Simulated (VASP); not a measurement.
# SnAu: cell size and functional, part 2 of 2

How much does the relaxed cell of SnAu depend on the functional? The starting structure is a measured crystal structure from the Crystallography Open Database. The first relaxation on each setting starts from this cell expanded by 3 % in volume.

VASP 6.6.1.

Results so far: PBEsol 22.56 Å³ an atom; LDA 22.02 Å³ an atom; PBE 23.89 Å³ an atom.

**5. Relaxation with PBEsol + D3(BJ)**

Level of this step: PBEsol with D3(BJ); plane waves and PAW (Au, Sn_d) (VASP).

D3 with Becke-Johnson damping keeps a finite attraction at short range. This run starts from the cell of an earlier relaxation, which isn't shown; the restart sets up the plane waves anew.

The input, INCAR:

```
SYSTEM = SnAu
PREC = Accurate
ENCUT = 450
EDIFF = 1E-06
NELM = 100
ISMEAR = 1
SIGMA = 0.15
LREAL = .FALSE.
ALGO = Normal
GGA = PS
IVDW = 12
NBANDS = 31
LORBIT = 11
LWAVE = .FALSE.
LCHARG = .FALSE.
KPAR = 4
IBRION = 2
NSW = 50
ISIF = 3
EDIFFG = -0.004
```

The input, POSCAR:

```
SnAu
1.0
    4.2773099773      0.0000000000      0.0000000000
   -2.1386549887      3.7042591002      0.0000000000
    0.0000000000      0.0000000000      5.4868808980
Au Sn
2 2
Direct
    0.0000000000      0.0000000000      0.5000000000
    0.0000000000      0.0000000000      0.0000000000
    0.6666666667      0.3333333333      0.7500000000
    0.3333333333      0.6666666667      0.2500000000
```

The input, KPOINTS:

```
Automatic mesh
0
Gamma
10 10 6
0 0 0
```

Potentials, in the order of the species: Au and Sn_d (PBE family, release 64).

Started as:

```sh
$ mpirun -np 4 vasp_std
```

The log of the run:

```text
[banner, memory and clock lines left out]
running    4 mpi-ranks, on    1 nodes
[...]
[... a notice as in an earlier step ...]

 LDA part: xc-table for (Slater+PW92), standard interpolation
 POSCAR, INCAR and KPOINTS ok, starting setup
[...]
entering main loop
       N       E                     dE             d eps       ncg     rms          rms(c)
DAV:   1     0.485511549309E+03    0.48551E+03   -0.22434E+04  3657   0.216E+03
DAV:   2     0.395672768739E+02   -0.44594E+03   -0.42781E+03  3528   0.580E+02
DAV:   3    -0.164349389977E+02   -0.56002E+02   -0.54401E+02  3962   0.168E+02
DAV:   4    -0.184591320096E+02   -0.20242E+01   -0.20165E+01  3959   0.348E+01
[...]
DAV:  10    -0.171211469931E+02    0.85457E-04   -0.15015E-03  4290   0.394E-01    0.468E-02
DAV:  11    -0.171211440990E+02    0.28941E-05   -0.52284E-05  3952   0.714E-02    0.179E-02
DAV:  12    -0.171211444708E+02   -0.37181E-06   -0.60939E-06  4064   0.247E-02
   1 F= -.19089145E+02 E0= -.19088771E+02  d E =-.190891E+02
[...]
reached required accuracy - stopping structural energy minimisation
```

Run time: 13 s. Hardware: 4 MPI ranks of Intel Xeon 6975P-C (Granite Rapids), shared host; peak memory 1 GiB.

Parts of OUTCAR (step 5):

```text
 Edisp (eV)   -1.96800

  Total       0.00750     0.00750     0.00075    -0.00000     0.00000     0.00000
  in kB       0.13827     0.13827     0.01376    -0.00000     0.00000     0.00000
  external pressure =        0.10 kB  Pullay stress =        0.00 kB

 POSITION                                       TOTAL-FORCE (eV/Angst)
 -----------------------------------------------------------------------------------
      0.00000      0.00000      2.74344         0.000000      0.000000     -0.000000
      0.00000      0.00000      0.00000         0.000000      0.000000     -0.000000
      2.13865      1.23475      4.11516        -0.000000     -0.000000     -0.000000
     -0.00000      2.46951      1.37172        -0.000000     -0.000000      0.000000
 -----------------------------------------------------------------------------------
    total drift:                               -0.000000      0.000000     -0.000000

  FREE ENERGIE OF THE ION-ELECTRON SYSTEM (eV)
  ---------------------------------------------------
  free  energy   TOTEN  =       -19.0891449805 eV

  energy  without entropy=      -19.0880240973  energy(sigma->0) =      -19.08877135

[... 2 parts as in an earlier step ...]

[... 2 further parts left out ...]
[key lines of the parts left out:]
E-fermi :   8.8680
```

With PBEsol + D3(BJ) the relaxed cell holds 21.734 Å³ an atom, -2.74 % against the measured cell, with a = 4.277 Å and c = 5.487 Å. That is -3.65 % from PBEsol.

**6. Relaxation with r2SCAN**

r2SCAN adds the kinetic-energy density, costs more than a GGA and is run with LASPH.

INCAR: that of step 5 with these lines changed.

```diff
@@ -9,4 +9,4 @@
 ALGO = Normal
-GGA = PS
-IVDW = 12
+METAGGA = R2SCAN
+LASPH = .TRUE.
 NBANDS = 31
```

The input, POSCAR:

```
SnAu
1.0
    4.3658047640      0.0000000000      0.0000000000
   -2.1829023820      3.7808978336      0.0000000000
    0.0000000000      0.0000000000      5.5776867249
Au Sn
2 2
Direct
    0.0000000000      0.0000000000      0.5000000000
    0.0000000000      0.0000000000      0.0000000000
    0.6666666667      0.3333333333      0.7500000000
    0.3333333333      0.6666666667      0.2500000000
```

KPOINTS is that of step 5.

Started as:

```sh
$ mpirun -np 4 vasp_std
```

The log of the run:

```text
[banner, memory and clock lines left out]
running    4 mpi-ranks, on    1 nodes
[...]
[... a notice as in an earlier step ...]

 LDA part: xc-table for (None), standard interpolation
 POSCAR, INCAR and KPOINTS ok, starting setup
[...]
entering main loop
       N       E                     dE             d eps       ncg     rms          rms(c)
DAV:   1     0.343693302545E+03    0.34369E+03   -0.22965E+04  3663   0.215E+03
DAV:   2    -0.104724632999E+03   -0.44842E+03   -0.42990E+03  3578   0.592E+02
DAV:   3    -0.162020372152E+03   -0.57296E+02   -0.55865E+02  3986   0.171E+02
DAV:   4    -0.164192083674E+03   -0.21717E+01   -0.21584E+01  3986   0.361E+01
[...]
DAV:  12    -0.151220766605E+03    0.10884E-04   -0.18042E-05  4161   0.318E-02    0.121E-02
DAV:  13    -0.151220763627E+03    0.29772E-05   -0.13094E-05  3395   0.254E-02    0.358E-03
DAV:  14    -0.151220763246E+03    0.38156E-06   -0.58918E-07  2093   0.567E-03
   1 F= -.15122076E+03 E0= -.15121989E+03  d E =-.151221E+03
[... from here on, the cycles between the ionic steps are left out ...]
   2 F= -.15122105E+03 E0= -.15122013E+03  d E =-.287973E-03
   3 F= -.15122105E+03 E0= -.15122012E+03  d E =-.284238E-03
   4 F= -.15122105E+03 E0= -.15122012E+03  d E =-.288033E-03
   5 F= -.15122113E+03 E0= -.15122020E+03  d E =-.758365E-04
 trial-energy change:   -0.000076  1 .order   -0.000068   -0.000126   -0.000009
 step:   1.0692(harm=  1.0923)  dis= 0.00000  next Energy=  -151.221127 (dE=-0.761E-04)
 reached required accuracy - stopping structural energy minimisation
```

Elapsed: 2.5 min, on 4 MPI ranks; peak memory 1.1 GiB.

From OUTCAR (step 6):

```text
  Total       -0.0066254     -0.0066254     -0.0067749      0.0000000     -0.0000000      0.0000000
  in kB       -0.1151553     -0.1151553     -0.1177541      0.0000000     -0.0000000      0.0000000
  external PRESSURE =      -0.1160215 kB  Pullay stress =       0.0000000 kB

 POSITION                                       TOTAL-FORCE (eV/Angst)
 -----------------------------------------------------------------------------------
     -2.18059      3.77689      2.79815        -0.000000      0.000000     -0.000000
     -2.18059      3.77689      5.59630        -0.000000      0.000000     -0.000000
      2.18059      1.25896      4.19723         0.000000     -0.000000     -0.000000
     -0.00000      2.51792      1.39908        -0.000000     -0.000000      0.000000
 -----------------------------------------------------------------------------------
    total drift:                               -0.000000      0.000000     -0.000000

  FREE ENERGIE OF THE ION-ELECTRON SYSTEM (eV)
  ---------------------------------------------------
  free  energy   TOTEN  =      -151.2211271155 eV

  energy  without entropy=     -151.2183584876  energy(sigma->0) =     -151.22020424

[... 2 parts as in an earlier step ...]

[... 2 further parts left out ...]
[key lines of the parts left out:]
E-fermi :   8.1459
```

With r2SCAN the relaxed cell holds 23.045 Å³ an atom, +3.12 % against the measured cell, with a = 4.361 Å and c = 5.596 Å. That is +2.16 % from PBEsol.

**7. Relaxation with r2SCAN + rVV10**

rVV10 adds a nonlocal correlation energy for dispersion.

INCAR: that of step 6 with these lines changed.

```diff
@@ -10,2 +10,6 @@
 METAGGA = R2SCAN
+LUSE_VDW = .TRUE.
+IVDW_NL = 2
+BPARAM = 11.95
+CPARAM = 0.0093
 LASPH = .TRUE.
```

POSCAR is that of step 6.

KPOINTS is that of step 6.

Started as:

```sh
$ mpirun -np 4 vasp_std
```

The log of the run:

```text
[banner, memory and clock lines left out]
running    4 mpi-ranks, on    1 nodes
[...]
|                                                                             |
|               ----> ADVICE to this user running VASP <----                  |
|                                                                             |
|     You have switched on vdW-DFT.                                           |
|     This routine was written and supplied by Jiri Klimes. We recommend      |
|     that you carefully read and cite the following publications:            |
|       J. Klimes, D.R. Bowler, A. Michelides                                 |
|          J. Phys.: Cond Matt. 22 022201 (2010)                              |
|       J. Klimes, D.R. Bowler, A. Michelides                                 |
|          Phys. Rev. B. 83, 195131 (2011)                                    |
|     and references therein.                                                 |
|                                                                             |

[...]
Total rVV10 correction in eV:      1.1911654    55.0652712
Total rVV10 correction in eV:      1.1911654    55.0652712
DAV:  14    -0.150028633665E+03    0.53288E-06   -0.57985E-07  2135   0.571E-03
Total rVV10 correction in eV:      1.1911599    55.0652712
Total rVV10 correction in eV:      1.1911599    55.0652712
Total rVV10 correction in eV:      1.1911599    55.0652712
Total rVV10 correction in eV:      1.1911599    55.0652712
Total rVV10 correction in eV:      1.1911617    55.0652712
Total rVV10 correction in eV:      1.1911617    55.0652712
Total rVV10 correction in eV:      1.1911617    55.0652712
Total rVV10 correction in eV:      1.1911617    55.0652712
   1 F= -.15002863E+03 E0= -.15002782E+03  d E =-.150029E+03
[... from here on, the cycles between the ionic steps are left out ...]
   2 F= -.15003011E+03 E0= -.15002962E+03  d E =-.147520E-02
   3 F= -.15003264E+03 E0= -.15003202E+03  d E =-.401109E-02
   4 F= -.15003264E+03 E0= -.15003202E+03  d E =-.400836E-02
   5 F= -.15003285E+03 E0= -.15003222E+03  d E =-.206156E-03
   6 F= -.15003288E+03 E0= -.15003224E+03  d E =-.235289E-03
   7 F= -.15003287E+03 E0= -.15003221E+03  d E =0.648600E-05
   8 F= -.15003288E+03 E0= -.15003224E+03  d E =-.299501E-05
[...]
reached required accuracy - stopping structural energy minimisation
```

The job ended after 7.3 min (4 MPI ranks; peak memory 1.7 GiB; 29 min of CPU time).

OUTCAR, selected parts (step 7):

```text
  Total        0.0114184      0.0114184      0.0118171      0.0000000      0.0000000      0.0000000
  in kB        0.2012174      0.2012174      0.2082421      0.0000000      0.0000000      0.0000000
  external PRESSURE =       0.2035590 kB  Pullay stress =       0.0000000 kB

 POSITION                                       TOTAL-FORCE (eV/Angst)
 -----------------------------------------------------------------------------------
     -0.00000      0.00000      2.78654         0.000000      0.000000     -0.000000
      0.00000      0.00000      0.00000         0.000000     -0.000000     -0.000000
      2.17012      1.25292      4.17981         0.000000     -0.000000     -0.000000
     -0.00000      2.50583      1.39327        -0.000000      0.000000      0.000000
 -----------------------------------------------------------------------------------
    total drift:                               -0.000000      0.000000     -0.000000

  FREE ENERGIE OF THE ION-ELECTRON SYSTEM (eV)
  ---------------------------------------------------
  free  energy   TOTEN  =      -150.0328803102 eV

  energy  without entropy=     -150.0309450150  energy(sigma->0) =     -150.03223521

[... 2 parts as in an earlier step ...]

[... 2 further parts left out ...]
[key lines of the parts left out:]
E-fermi :   8.3113
```

With r2SCAN + rVV10 the relaxed cell holds 22.730 Å³ an atom, +1.71 % against the measured cell, with a = 4.340 Å and c = 5.573 Å. That is +0.76 % from PBEsol.

**8. Relaxation with vdW-DF-cx**

vdW-DF-cx takes its exchange from the same plasmon model as its correlation.

INCAR: that of step 7 with these lines changed.

```diff
@@ -9,7 +9,5 @@
 ALGO = Normal
-METAGGA = R2SCAN
+GGA = CX
+AGGAC = 0
 LUSE_VDW = .TRUE.
-IVDW_NL = 2
-BPARAM = 11.95
-CPARAM = 0.0093
 LASPH = .TRUE.
```

POSCAR is that of step 7.

KPOINTS is that of step 7.

Started as:

```sh
$ mpirun -np 4 vasp_std
```

The log of the run:

```text
[banner, memory and clock lines left out]
running    4 mpi-ranks, on    1 nodes
[...]
[... a notice as in an earlier step ...]

 [... a notice as in an earlier step ...]

 LDA part: xc-table for (Slater+PW92), standard interpolation
 POSCAR, INCAR and KPOINTS ok, starting setup
[...]
entering main loop
       N       E                     dE             d eps       ncg     rms          rms(c)
DAV:   1     0.488997166924E+03    0.48900E+03   -0.22411E+04  3678   0.210E+03
DAV:   2     0.522006041991E+02   -0.43680E+03   -0.41904E+03  3571   0.579E+02
DAV:   3    -0.314449447807E+01   -0.55345E+02   -0.53901E+02  3979   0.166E+02
DAV:   4    -0.519598893864E+01   -0.20515E+01   -0.20401E+01  3924   0.348E+01
[...]
DAV:  11    -0.405087052437E+01   -0.74262E-05   -0.43446E-05  3940   0.591E-02    0.147E-02
DAV:  12    -0.405087215773E+01   -0.16334E-05   -0.69293E-06  3905   0.259E-02    0.262E-03
DAV:  13    -0.405087219080E+01   -0.33075E-07   -0.64894E-07  2496   0.718E-03
   1 F= -.40508722E+01 E0= -.40504014E+01  d E =-.405087E+01
[... from here on, the cycles between the ionic steps are left out ...]
   2 F= -.40521603E+01 E0= -.40514984E+01  d E =-.128812E-02
   3 F= -.40531925E+01 E0= -.40525917E+01  d E =-.232027E-02
   4 F= -.40531908E+01 E0= -.40525875E+01  d E =-.231859E-02
   5 F= -.40533710E+01 E0= -.40527789E+01  d E =-.180224E-03
   6 F= -.40534074E+01 E0= -.40528284E+01  d E =-.216628E-03
   7 F= -.40534082E+01 E0= -.40528282E+01  d E =-.217428E-03
   8 F= -.40534010E+01 E0= -.40528143E+01  d E =-.210274E-03
   9 F= -.40534084E+01 E0= -.40528257E+01  d E =-.217616E-03
  10 F= -.40534086E+01 E0= -.40528267E+01  d E =-.217804E-03
  11 F= -.40534085E+01 E0= -.40528274E+01  d E =-.217760E-03
  12 F= -.40534092E+01 E0= -.40528353E+01  d E =-.645274E-06
  13 F= -.40534114E+01 E0= -.40528332E+01  d E =-.290440E-05
[...]
reached required accuracy - stopping structural energy minimisation
```

Run time: 6.2 min. Hardware: 4 MPI ranks; peak memory 1.9 GiB; 25 min of CPU time.

Parts of OUTCAR (step 8):

```text
  Total        0.0088932      0.0088932      0.0069305      0.0000000      0.0000000      0.0000000
  in kB        0.1562784      0.1562784      0.1217881      0.0000000      0.0000000      0.0000000
  external PRESSURE =       0.1447816 kB  Pullay stress =       0.0000000 kB

 POSITION                                       TOTAL-FORCE (eV/Angst)
 -----------------------------------------------------------------------------------
      0.00000     -0.00000      2.78942         0.000000     -0.000000     -0.000000
      0.00000      0.00000      0.00000         0.000000     -0.000000     -0.000000
      2.17204      1.25403      4.18413         0.000000     -0.000000      0.000000
     -0.00000      2.50806      1.39471        -0.000000      0.000000     -0.000000
 -----------------------------------------------------------------------------------
    total drift:                               -0.000000      0.000000     -0.000000

  FREE ENERGIE OF THE ION-ELECTRON SYSTEM (eV)
  ---------------------------------------------------
  free  energy   TOTEN  =        -4.0534114401 eV

  energy  without entropy=       -4.0516768097  energy(sigma->0) =       -4.05283323

[... 2 parts as in an earlier step ...]

[... 2 further parts left out ...]
[key lines of the parts left out:]
E-fermi :   8.2270
```

Logs of long relaxations may skip ionic steps without a mark.

With vdW-DF-cx the relaxed cell holds 22.793 Å³ an atom, +2.00 % against the measured cell, with a = 4.344 Å and c = 5.579 Å. That is +1.04 % from PBEsol.

**9. Relaxation with PBEsol + D4**

D4 lets the coefficients depend on atomic charges too. This run starts from the cell of an earlier relaxation, which isn't shown; the restart sets up the plane waves anew.

INCAR: that of step 8 with these lines changed.

```diff
@@ -9,6 +9,4 @@
 ALGO = Normal
-GGA = CX
-AGGAC = 0
-LUSE_VDW = .TRUE.
-LASPH = .TRUE.
+GGA = PS
+IVDW = 13
 NBANDS = 31
```

The input, POSCAR:

```
SnAu
1.0
    4.3025936589      0.0000000000      0.0000000000
   -2.1512968294      3.7261554108      0.0000000000
    0.0000000000      0.0000000000      5.5080820342
Au Sn
2 2
Direct
    0.0000000000      0.0000000000      0.5000000000
    0.0000000000      0.0000000000      0.0000000000
    0.6666666667      0.3333333333      0.7500000000
    0.3333333333      0.6666666667      0.2500000000
```

KPOINTS is that of step 8.

Started as:

```sh
$ mpirun -np 4 vasp_std
```

The log of the run:

```text
[... set-up lines as in an earlier step ...]
 entering main loop
       N       E                     dE             d eps       ncg     rms          rms(c)
DAV:   1     0.480442689603E+03    0.48044E+03   -0.22408E+04  3713   0.213E+03
DAV:   2     0.398988241460E+02   -0.44054E+03   -0.42292E+03  3528   0.577E+02
DAV:   3    -0.164093454433E+02   -0.56308E+02   -0.54823E+02  3999   0.168E+02
DAV:   4    -0.184545768145E+02   -0.20452E+01   -0.20375E+01  3979   0.349E+01
[...]
DAV:  10    -0.171456387365E+02    0.93980E-04   -0.15392E-03  4268   0.395E-01    0.454E-02
DAV:  11    -0.171456374010E+02    0.13355E-05   -0.49389E-05  4021   0.667E-02    0.171E-02
DAV:  12    -0.171456375259E+02   -0.12485E-06   -0.60806E-06  4047   0.256E-02
   1 F= -.18355443E+02 E0= -.18354869E+02  d E =-.183554E+02
[...]
reached required accuracy - stopping structural energy minimisation
```

Wall time 15 s (4 MPI ranks); peak memory 1 GiB; 56 s of CPU time.

Parts of OUTCAR (step 9):

```text
  Edisp (eV):   -1.20981

  Total      -0.00078    -0.00078    -0.00740    -0.00000     0.00000     0.00000
  in kB      -0.01409    -0.01409    -0.13435    -0.00000     0.00000     0.00000
  external pressure =       -0.05 kB  Pullay stress =        0.00 kB

 POSITION                                       TOTAL-FORCE (eV/Angst)
 -----------------------------------------------------------------------------------
      0.00000      0.00000      2.75404        -0.000000      0.000000      0.000000
      0.00000      0.00000      0.00000        -0.000000      0.000000      0.000000
      2.15130      1.24205      4.13106         0.000000      0.000000     -0.000000
     -0.00000      2.48410      1.37702         0.000000     -0.000000     -0.000000
 -----------------------------------------------------------------------------------
    total drift:                               -0.000000      0.000000     -0.000000

  FREE ENERGIE OF THE ION-ELECTRON SYSTEM (eV)
  ---------------------------------------------------
  free  energy   TOTEN  =       -18.3554426778 eV

  energy  without entropy=      -18.3537206769  energy(sigma->0) =      -18.35486868

[... 2 parts as in an earlier step ...]

[... 2 further parts left out ...]
[key lines of the parts left out:]
E-fermi :   8.6425
```

With PBEsol + D4 the relaxed cell holds 22.077 Å³ an atom, -1.21 % against the measured cell, with a = 4.303 Å and c = 5.508 Å. That is -2.13 % from PBEsol.

**10. All runs side by side**

```tsv
level	volume (Å³/atom)	against the measured cell (%)	a (Å)	c (Å)	pressure left (GPa)	core minutes
PBEsol	22.558	0.95	4.3373	5.5384	-0.02	3.73
LDA	22.016	-1.48	4.2994	5.5011	0.01	6.33
PBE	23.886	6.89	4.4154	5.6589	0.01	5.6
PBEsol + D3(BJ)	21.734	-2.74	4.2773	5.4869	0.01	5.12
r2SCAN	23.045	3.12	4.3612	5.5963	-0.01	10.0
r2SCAN + rVV10	22.73	1.71	4.3402	5.5731	0.02	29.3
vdW-DF-cx	22.793	2.0	4.3441	5.5788	0.01	24.7
PBEsol + D4	22.077	-1.21	4.3026	5.5081	-0.01	5.44
```

Core minutes are wall time times ranks, summed over the relaxations behind a row (those for a bulk modulus apart), on shared hosts.

**11. Outcome**

* volume, PBEsol: 22.56 Å³/atom
* volume, LDA: 22.02 Å³/atom
* volume, PBE: 23.89 Å³/atom
* volume, PBEsol + D3(BJ): 21.73 Å³/atom
* volume, r2SCAN: 23.05 Å³/atom
* volume, r2SCAN + rVV10: 22.73 Å³/atom
* volume, vdW-DF-cx: 22.79 Å³/atom
* volume, PBEsol + D4: 22.08 Å³/atom

What this shows: Across 8 levels the volume of SnAu spans 9.9 %, from 21.73 Å³ an atom (PBEsol + D3(BJ)) to 23.89 Å³ (PBE). Against the measured volume of the starting structure, PBEsol comes nearest (+0.9 %) and PBE lies farthest (+6.9 %). The measured cell holds zero-point expansion and, unless it was taken cold, thermal expansion, which the runs lack, so small differences decide nothing. Adding D3(BJ) to PBEsol changes the volume by -3.7 %. Adding rVV10 to r2SCAN changes the volume by -1.4 %. Adding D4 to PBEsol changes the volume by -2.1 %. LASPH is on in some of these runs and off in others, which adds a little to the differences. Spin-orbit coupling is left out of all runs, which can matter with elements this heavy. All runs keep the symmetry of the start, so they can't find a distortion of lower symmetry. Further runs on this material are not shown.

[Lines on the potential files, build, host, timing and source positions are cut from VASP's logs without a mark.]

[Logs are printed without paths, hosts, clocks, repeated set-up lines and the standing remarks that a program may print on its own settings, such as how far it seeks lower states.]

[Hosts, paths, dates, database ids (printed as entryN), source tags and the programs' standing remarks are cut or masked in the printed files.]
